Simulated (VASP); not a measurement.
# SnI2 (P4_2/mnm) in VASP: single point with PBEsol

Aim: the single point of SnI2 with PBEsol.

Everything below comes from runs of VASP 6.6.1. Logs are shortened: lines on timing, memory, paths and dates and some standing lists are left out, and cuts for length are marked.

## (1) The cell of the first run

Symmetry: P4_2/mnm, No. 136, tetragonal system. The conventional cell has a = 7.584 Å, b = 7.584 Å, c = 4.619 Å, α = 90.00°, β = 90.00°, γ = 90.00°. Within 4.2 Å of Sn (site symmetry mmm) lie 6 I at 3.17 to 3.18 Å. I (site symmetry m2m) has 3 Sn at 3.17 to 3.18 Å within 4.2 Å.

## (2) Single point, PBEsol

INCAR reads:

```
SYSTEM = SnI2
ALGO = Normal
EDIFF = 1E-6
ENCUT = 500
GGA = PS
GGA_COMPAT = .False.
ISIF = 2
ISMEAR = 1
LASPH = .True.
LCHARG = .False.
LREAL = .False.
LWAVE = .False.
NBANDS = 37
NELM = 120
PREC = Accurate
SIGMA = 0.1
```

KPOINTS reads:

```
k-points
0
Gamma
  4 4 4
  0 0 0
```

POSCAR reads:

```
SnI2
1.0
    7.5838790000      0.0000000000      0.0000000000
    0.0000000000      7.5838790000      0.0000000000
    0.0000000000      0.0000000000      4.6194580000
Sn I
2 4
Direct
    0.0000000000      0.0000000000      0.0000000000
    0.5000000000      0.5000000000      0.5000000000
    0.2959750000      0.2959750000      0.0000000000
    0.7040250000      0.7040250000      0.0000000000
    0.7959750000      0.2040250000      0.5000000000
    0.2040250000      0.7959750000      0.5000000000
```

Potentials or basis: VASP PAW PBE potentials, release 64 (Sn_d, I).

Command:

```sh
$ cat potpaw_PBE.64/Sn_d/POTCAR potpaw_PBE.64/I/POTCAR > POTCAR
$ mpirun -np 1 vasp_std > vasp.out
```

OUTCAR:

```text
SYSTEM = SnI2
   EDIFF = 1E-6
   ENCUT = 500
   GGA = PS
   ISIF = 2
   ISMEAR = 1
   LASPH = .True.
   LREAL = .False.
   NELM = 120
   PREC = Accurate

 ion  position               nearest neighbor table
   1  0.000  0.000  0.000-   3 3.17   4 3.17   5 3.18   6 3.18   5 3.18   6 3.18
   2  0.500  0.500  0.500-   5 3.17   6 3.17   3 3.18   4 3.18   3 3.18   4 3.18
   3  0.296  0.296  0.000-   1 3.17   2 3.18   2 3.18
   4  0.704  0.704  0.000-   1 3.17   2 3.18   2 3.18
   5  0.796  0.204  0.500-   2 3.17   1 3.18   1 3.18
   6  0.204  0.796  0.500-   2 3.17   1 3.18   1 3.18

  LATTYP: Found a simple tetragonal cell.
 ALAT       =     7.5838790000
 C/A-ratio  =     0.6091154672

  Lattice vectors:

 A1 = (   7.5838790000,   0.0000000000,   0.0000000000)
 A2 = (   0.0000000000,   7.5838790000,   0.0000000000)
 A3 = (   0.0000000000,   0.0000000000,   4.6194580000)

Analysis of symmetry for initial positions (statically):
=====================================================================
 Subroutine PRICEL returns:
 Original cell was already a primitive cell.

 Routine SETGRP: Setting up the symmetry group for a
 simple tetragonal supercell.

 Subroutine GETGRP returns: Found 16 space group operations
 (whereof  8 operations were pure point group operations)
 out of a pool of 16 trial point group operations.

The static configuration has the point symmetry D_2h.
 The point group associated with its full space group is D_4h.

Analysis of symmetry for dynamics (positions and initial velocities):
=====================================================================
 Subroutine PRICEL returns:
 Original cell was already a primitive cell.

 Routine SETGRP: Setting up the symmetry group for a
 simple tetragonal supercell.

 Subroutine GETGRP returns: Found 16 space group operations
 (whereof  8 operations were pure point group operations)
 out of a pool of 16 trial point group operations.

The dynamic configuration has the point symmetry D_2h.
 The point group associated with its full space group is D_4h.

 Subroutine INISYM returns: Found 16 space group operations
 (whereof  8 operations are pure point group operations),
 and found     1 'primitive' translations

----------------------------------------------------------------------------------------

                                     Primitive cell

  volume of cell :     265.6891

  direct lattice vectors                    reciprocal lattice vectors
     7.583879000  0.000000000  0.000000000     0.131858644  0.000000000  0.000000000
     0.000000000  7.583879000  0.000000000     0.000000000  0.131858644  0.000000000
     0.000000000  0.000000000  4.619458000     0.000000000  0.000000000  0.216475613

  length of vectors
     7.583879000  7.583879000  4.619458000     0.131858644  0.131858644  0.216475613

  position of ions in fractional coordinates (direct lattice)
     0.000000000  0.000000000  0.000000000
     0.500000000  0.500000000  0.500000000
     0.295975000  0.295975000  0.000000000
     0.704025000  0.704025000  0.000000000
     0.795975000  0.204025000  0.500000000
     0.204025000  0.795975000  0.500000000

  ion indices of the primitive-cell ions
   primitive index   ion index
                 1           1
                 2           2
                 3           3
                 4           4
                 5           5
                 6           6

----------------------------------------------------------------------------------------

 KPOINTS: k-points

Automatic generation of k-mesh.
 Grid dimensions read from file:
 generate k-points for:    4    4    4

 Generating k-lattice:

  Cartesian coordinates                     Fractional coordinates (reciprocal lattice)
     0.032964661  0.000000000  0.000000000     0.250000000  0.000000000  0.000000000
     0.000000000  0.032964661  0.000000000     0.000000000  0.250000000  0.000000000
     0.000000000  0.000000000  0.054118903     0.000000000  0.000000000  0.250000000

  Length of vectors
     0.032964661  0.032964661  0.054118903

  Shift w.r.t. Gamma in fractional coordinates (k-lattice)
     0.000000000  0.000000000  0.000000000

 Subroutine IBZKPT returns following result:
 ===========================================

 Found     18 irreducible k-points:

 Following reciprocal coordinates:
            Coordinates               Weight
  0.000000  0.000000  0.000000      1.000000
  0.250000  0.000000  0.000000      4.000000
  0.500000  0.000000  0.000000      2.000000
  0.250000  0.250000  0.000000      4.000000
  0.500000  0.250000  0.000000      4.000000
  0.500000  0.500000  0.000000      1.000000
[... 10 lines left out ...]
  0.500000  0.250000  0.500000      4.000000
  0.500000  0.500000  0.500000      1.000000
   k-points           NKPTS =     18   k-points in BZ     NKDIM =     18   number of bands    NBANDS=     37
   number of dos      NEDOS =    301   number of ions     NIONS =      6
   total plane-waves  NPLWV = 112896
   dimension x,y,z NGX =    56 NGY =   56 NGZ =   36
   dimension x,y,z NGXF=   112 NGYF=  112 NGZF=   72
   ions per type =               2   4
   NGX,Y,Z   is equivalent  to a cutoff of  12.28, 12.28, 12.96 a.u.
   NGXF,Y,Z  is equivalent  to a cutoff of  24.55, 24.55, 25.91 a.u.
 SYSTEM =  SnI2
   PREC   = accura    normal or accurate (medium, high low for compatibility)
   ISTART =      0    job   : 0-new  1-cont  2-samecut
   ICHARG =      2    charge: 1-file 2-atom 10-const
   ISPIN  =      1    spin polarized calculation?
   LNONCOLLINEAR =      F non collinear calculations
   LSORBIT =      F    spin-orbit coupling
   LASPH  =      T    aspherical Exc in radial PAW
   ENCUT  =  500.0 eV  36.75 Ry    6.06 a.u.  13.83 13.83  8.42*2*pi/ulx,y,z
   NELM   =    120;   NELMIN=  2; NELMDL= -5     # of ELM steps
   EDIFF  = 0.1E-05   stopping-criterion for ELM
   LREAL  =      F    real-space projection
   EDIFFG = 0.1E-04   stopping-criterion for IOM
   NSW    =      0    number of steps for IOM
   IBRION =     -1    ionic relax: 0-MD 1-quasi-New 2-CG
   NFREE  =      0    steps in history (QN), initial steepest desc. (CG)
   ISIF   =      2    stress and relaxation
   ISYM   =      2    0-nonsym 1-usesym 2-fastsym
   POTIM  = 0.5000    time-step for ionic-motion
   TEBEG  =    0.0;   TEEND  =   0.0 temperature during run
   PSTRESS=    0.0 pullay stress
   NELECT =      56.0000    total number of electrons
   NUPDOWN=      -1.0000    fix difference up-down
   EMIN   =  10.00;   EMAX   =-10.00  energy-range for DOS
   EFERMI =   0.00;   METHOD = LEGACY
   ISMEAR =     1;   SIGMA  =   0.10  broadening in eV -4-tet -1-fermi 0-gaus
   EFERMI_NEDOS =   21; number of points for ismear=-14 and -15
   IALGO  =     38    algorithm
   IMIX   =      4    mixing-type and parameters
     AMIX     =   0.40;   BMIX     =  1.00
     AMIX_MAG =   1.60;   BMIX_MAG =  1.00
  volume/ion in A,a.u.               =      44.28       298.83
  Fermi-wavevector in a.u.,A,eV,Ry     =   0.974271  1.841104 12.914692  0.949203
  Thomas-Fermi vector in A             =   2.104717
   LORBIT       =      0    0 simple, 1 ext, 2 COOP (PROOUT), +10 PAW based schemes
   GGA     = PS    functional components
   LHFCALC =     F    Hartree Fock is set to
   AEXX    =    0.0000 exact exchange contribution
   IVDW    =     0    specifies the selected vdW correction
   LEPSILON=     F    determine dielectric tensor
   LRPA    =     F    only Hartree local field effects (RPA)
 non-spin polarized calculation
 Methfessel and Paxton  Order N= 1 SIGMA  =   0.10
  energy-cutoff  :      500.00
  volume of cell :      265.69
 maximum number of plane-waves:      6784
 NGX is ok and might be reduce to    56
   NGX = 27   NGY = 27   NGZ = 17

 number of electron      56.0000014 magnetization

 Free energy of the ion-electron system (eV)
  ---------------------------------------------------
  ext. energy  EPLUGINS =         0.00000000
  ---------------------------------------------------
  free energy    TOTEN  =       -18.16077135 eV

  energy without entropy =      -18.16095847  energy(sigma->0) =      -18.16083372

 E-fermi :   2.5940     XC(G=0):  -7.9093

 val. band max:        2.5100189162   @ k =   0.0000   0.0000   0.2500
 cond. band min:       3.5700399224   @ k =   0.5000   0.0000   0.5000
 fundamental gap:      1.0600210062
 Fermi energy:         2.5940082905

 k-point     1 :       0.0000    0.0000    0.0000
  band No.  band energies     occupation
      1     -18.8280      2.00000
      2     -18.8243      2.00000
      3     -18.8145      2.00000
      4     -18.8145      2.00000
      5     -18.8118      2.00000
      6     -18.8115      2.00000
[... 29 lines left out ...]
     36       7.7429      0.00000
     37       8.9347      0.00000

 k-point     2 :       0.2500    0.0000    0.0000
  band No.  band energies     occupation
      1     -18.8275      2.00000
      2     -18.8248      2.00000
      3     -18.8145      2.00000
      4     -18.8145      2.00000
      5     -18.8118      2.00000
      6     -18.8116      2.00000
[... 29 lines left out ...]
     36       7.9579      0.00000
     37       8.6065      0.00000

 k-point     3 :       0.5000    0.0000    0.0000
  band No.  band energies     occupation
      1     -18.8261      2.00000
      2     -18.8261      2.00000
      3     -18.8145      2.00000
      4     -18.8145      2.00000
      5     -18.8117      2.00000
      6     -18.8117      2.00000
[... 29 lines left out ...]
     36       7.9551      0.00000
     37       8.6881      0.00000
[... 521 lines left out ...]
 k-point    17 :       0.5000    0.2500    0.5000
  band No.  band energies     occupation
      1     -18.8239      2.00000
      2     -18.8239      2.00000
      3     -18.8199      2.00000
      4     -18.8199      2.00000
      5     -18.8115      2.00000
      6     -18.8115      2.00000
[... 29 lines left out ...]
     36       7.8789      0.00000
     37       8.5390      0.00000

 k-point    18 :       0.5000    0.5000    0.5000
  band No.  band energies     occupation
      1     -18.8235      2.00000
      2     -18.8235      2.00000
      3     -18.8202      2.00000
      4     -18.8202      2.00000
      5     -18.8115      2.00000
      6     -18.8115      2.00000
[... 29 lines left out ...]
     36       8.1076      0.00000
     37       8.1499      0.00000

------------------------ aborting loop because EDIFF is reached ----------------------------------------

  FORCE on cell =-STRESS in cart. coord.  units (eV):
  Direction    XX          YY          ZZ          XY          YZ          ZX
  --------------------------------------------------------------------------------------
  -------------------------------------------------------------------------------------
  Total       -1.5108827     -1.5108827     -1.6815123     -0.0000000      0.0000000      0.0000000
  in kB       -9.1110306     -9.1110306    -10.1399733     -0.0000000      0.0000000      0.0000000
  external PRESSURE =      -9.4540115 kB  Pullay stress =       0.0000000 kB

 VOLUME and BASIS-vectors are now :
 -----------------------------------------------------------------------------
  energy-cutoff  :      500.00
  volume of cell :      265.69
      direct lattice vectors                 reciprocal lattice vectors
     7.583879000  0.000000000  0.000000000     0.131858644  0.000000000  0.000000000
     0.000000000  7.583879000  0.000000000     0.000000000  0.131858644  0.000000000
     0.000000000  0.000000000  4.619458000     0.000000000  0.000000000  0.216475613

 POSITION                                       TOTAL-FORCE (eV/Angst)
 -----------------------------------------------------------------------------------
      0.00000      0.00000      0.00000        -0.000000      0.000000     -0.000000
      3.79194      3.79194      2.30973        -0.000000      0.000000     -0.000000
      2.24464      2.24464      0.00000         0.049473      0.049473     -0.000000
      5.33924      5.33924      0.00000        -0.049473     -0.049473      0.000000
      6.03658      1.54730      2.30973         0.049473     -0.049473      0.000000
      1.54730      6.03658      2.30973        -0.049473      0.049473     -0.000000
 -----------------------------------------------------------------------------------
    total drift:                               -0.000000      0.000000      0.000000

  FREE ENERGIE OF THE ION-ELECTRON SYSTEM (eV)
  ---------------------------------------------------
  free  energy   TOTEN  =       -18.1607713501 eV

  energy  without entropy=      -18.1609584709  energy(sigma->0) =      -18.16083372
```

It took 4.1 min on 1 thread of Intel Xeon 8481C, shared host; peak memory 0.4 GiB.

Results:

- Free energy: -18.1608 eV
- Pressure: -0.9 GPa
- Largest force: 0.070 eV/Å
- Band gap on the k mesh: 1.06 eV (least direct gap 1.50 eV)

Forces in eV/Å, atoms in the order of the input:
```
Sn   0.000  0.000  0.000
Sn   0.000  0.000  0.000
I    0.049  0.049  0.000
I   -0.049 -0.049  0.000
I    0.049 -0.049  0.000
I   -0.049  0.049  0.000
```

Caveat: the PAW data sets were made with another functional, which shifts forces and pressure a little; spin-orbit coupling is left out, which moves the levels of the heavy elements. A k mesh can miss the band edges.
